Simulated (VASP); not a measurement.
Write the native input for VASP 6.6.1 that does the following.

```
Task                   : single point
Functional             : PBEsol
Potentials or basis    : VASP PAW PBE potentials, release 64 (Cd, Ag)
Cutoff                 : 520 eV
k mesh                 : 12 × 12 × 12
Occupations            : fermi-dirac, width 0.05 eV
Spin                   : no spin polarisation
Dipole correction      : no
Further INCAR settings : ALGO = Normal; EDIFF = 1e-06; NBANDS = 18
```

The structure of CdAg lies in POSCAR:

```
CdAg
1.0
    3.3076503333      0.0000000000      0.0000000000
    0.0000000000      3.3076503333      0.0000000000
    0.0000000000      0.0000000000      3.3076503333
Cd Ag
1 1
Direct
    0.5000000000      0.5000000000      0.5000000000
    0.0000000000      0.0000000000      0.0000000000
```

These files were run (other wordings do the same):

INCAR

```
  PREC = Accurate
  ENCUT = 520
  EDIFF = 1E-6
  ISMEAR = -1
  SIGMA = 0.05
  LREAL = F
  LASPH = T
  NELM = 60
  ALGO = Normal
  ISIF = 2
  LWAVE = F
  LCHARG = T
  GGA = PS
  LELF = T
  LVHAR = T
  NBANDS = 18
```

KPOINTS

```
Automatic mesh
0
Gamma
  12 12 12
```

Potentials or basis: VASP PAW PBE potentials, release 64 (Cd, Ag).

The run is started by

```sh
$ cat potpaw_PBE.64/Cd/POTCAR potpaw_PBE.64/Ag/POTCAR > POTCAR
$ mpirun -np 1 vasp_std > vasp.out
```

It gave:

```yaml
Pressure: 0.6 GPa
Band_gap_on_the_k_mesh: zero (an odd number of electrons rules out a gap without spin polarisation)
```

Caveat: the PAW data sets were made with another functional, which shifts forces and pressure a little.

Wall time 67 s on 1 thread of Intel Xeon 8259CL, on a shared host, peak memory 0.2 GiB.
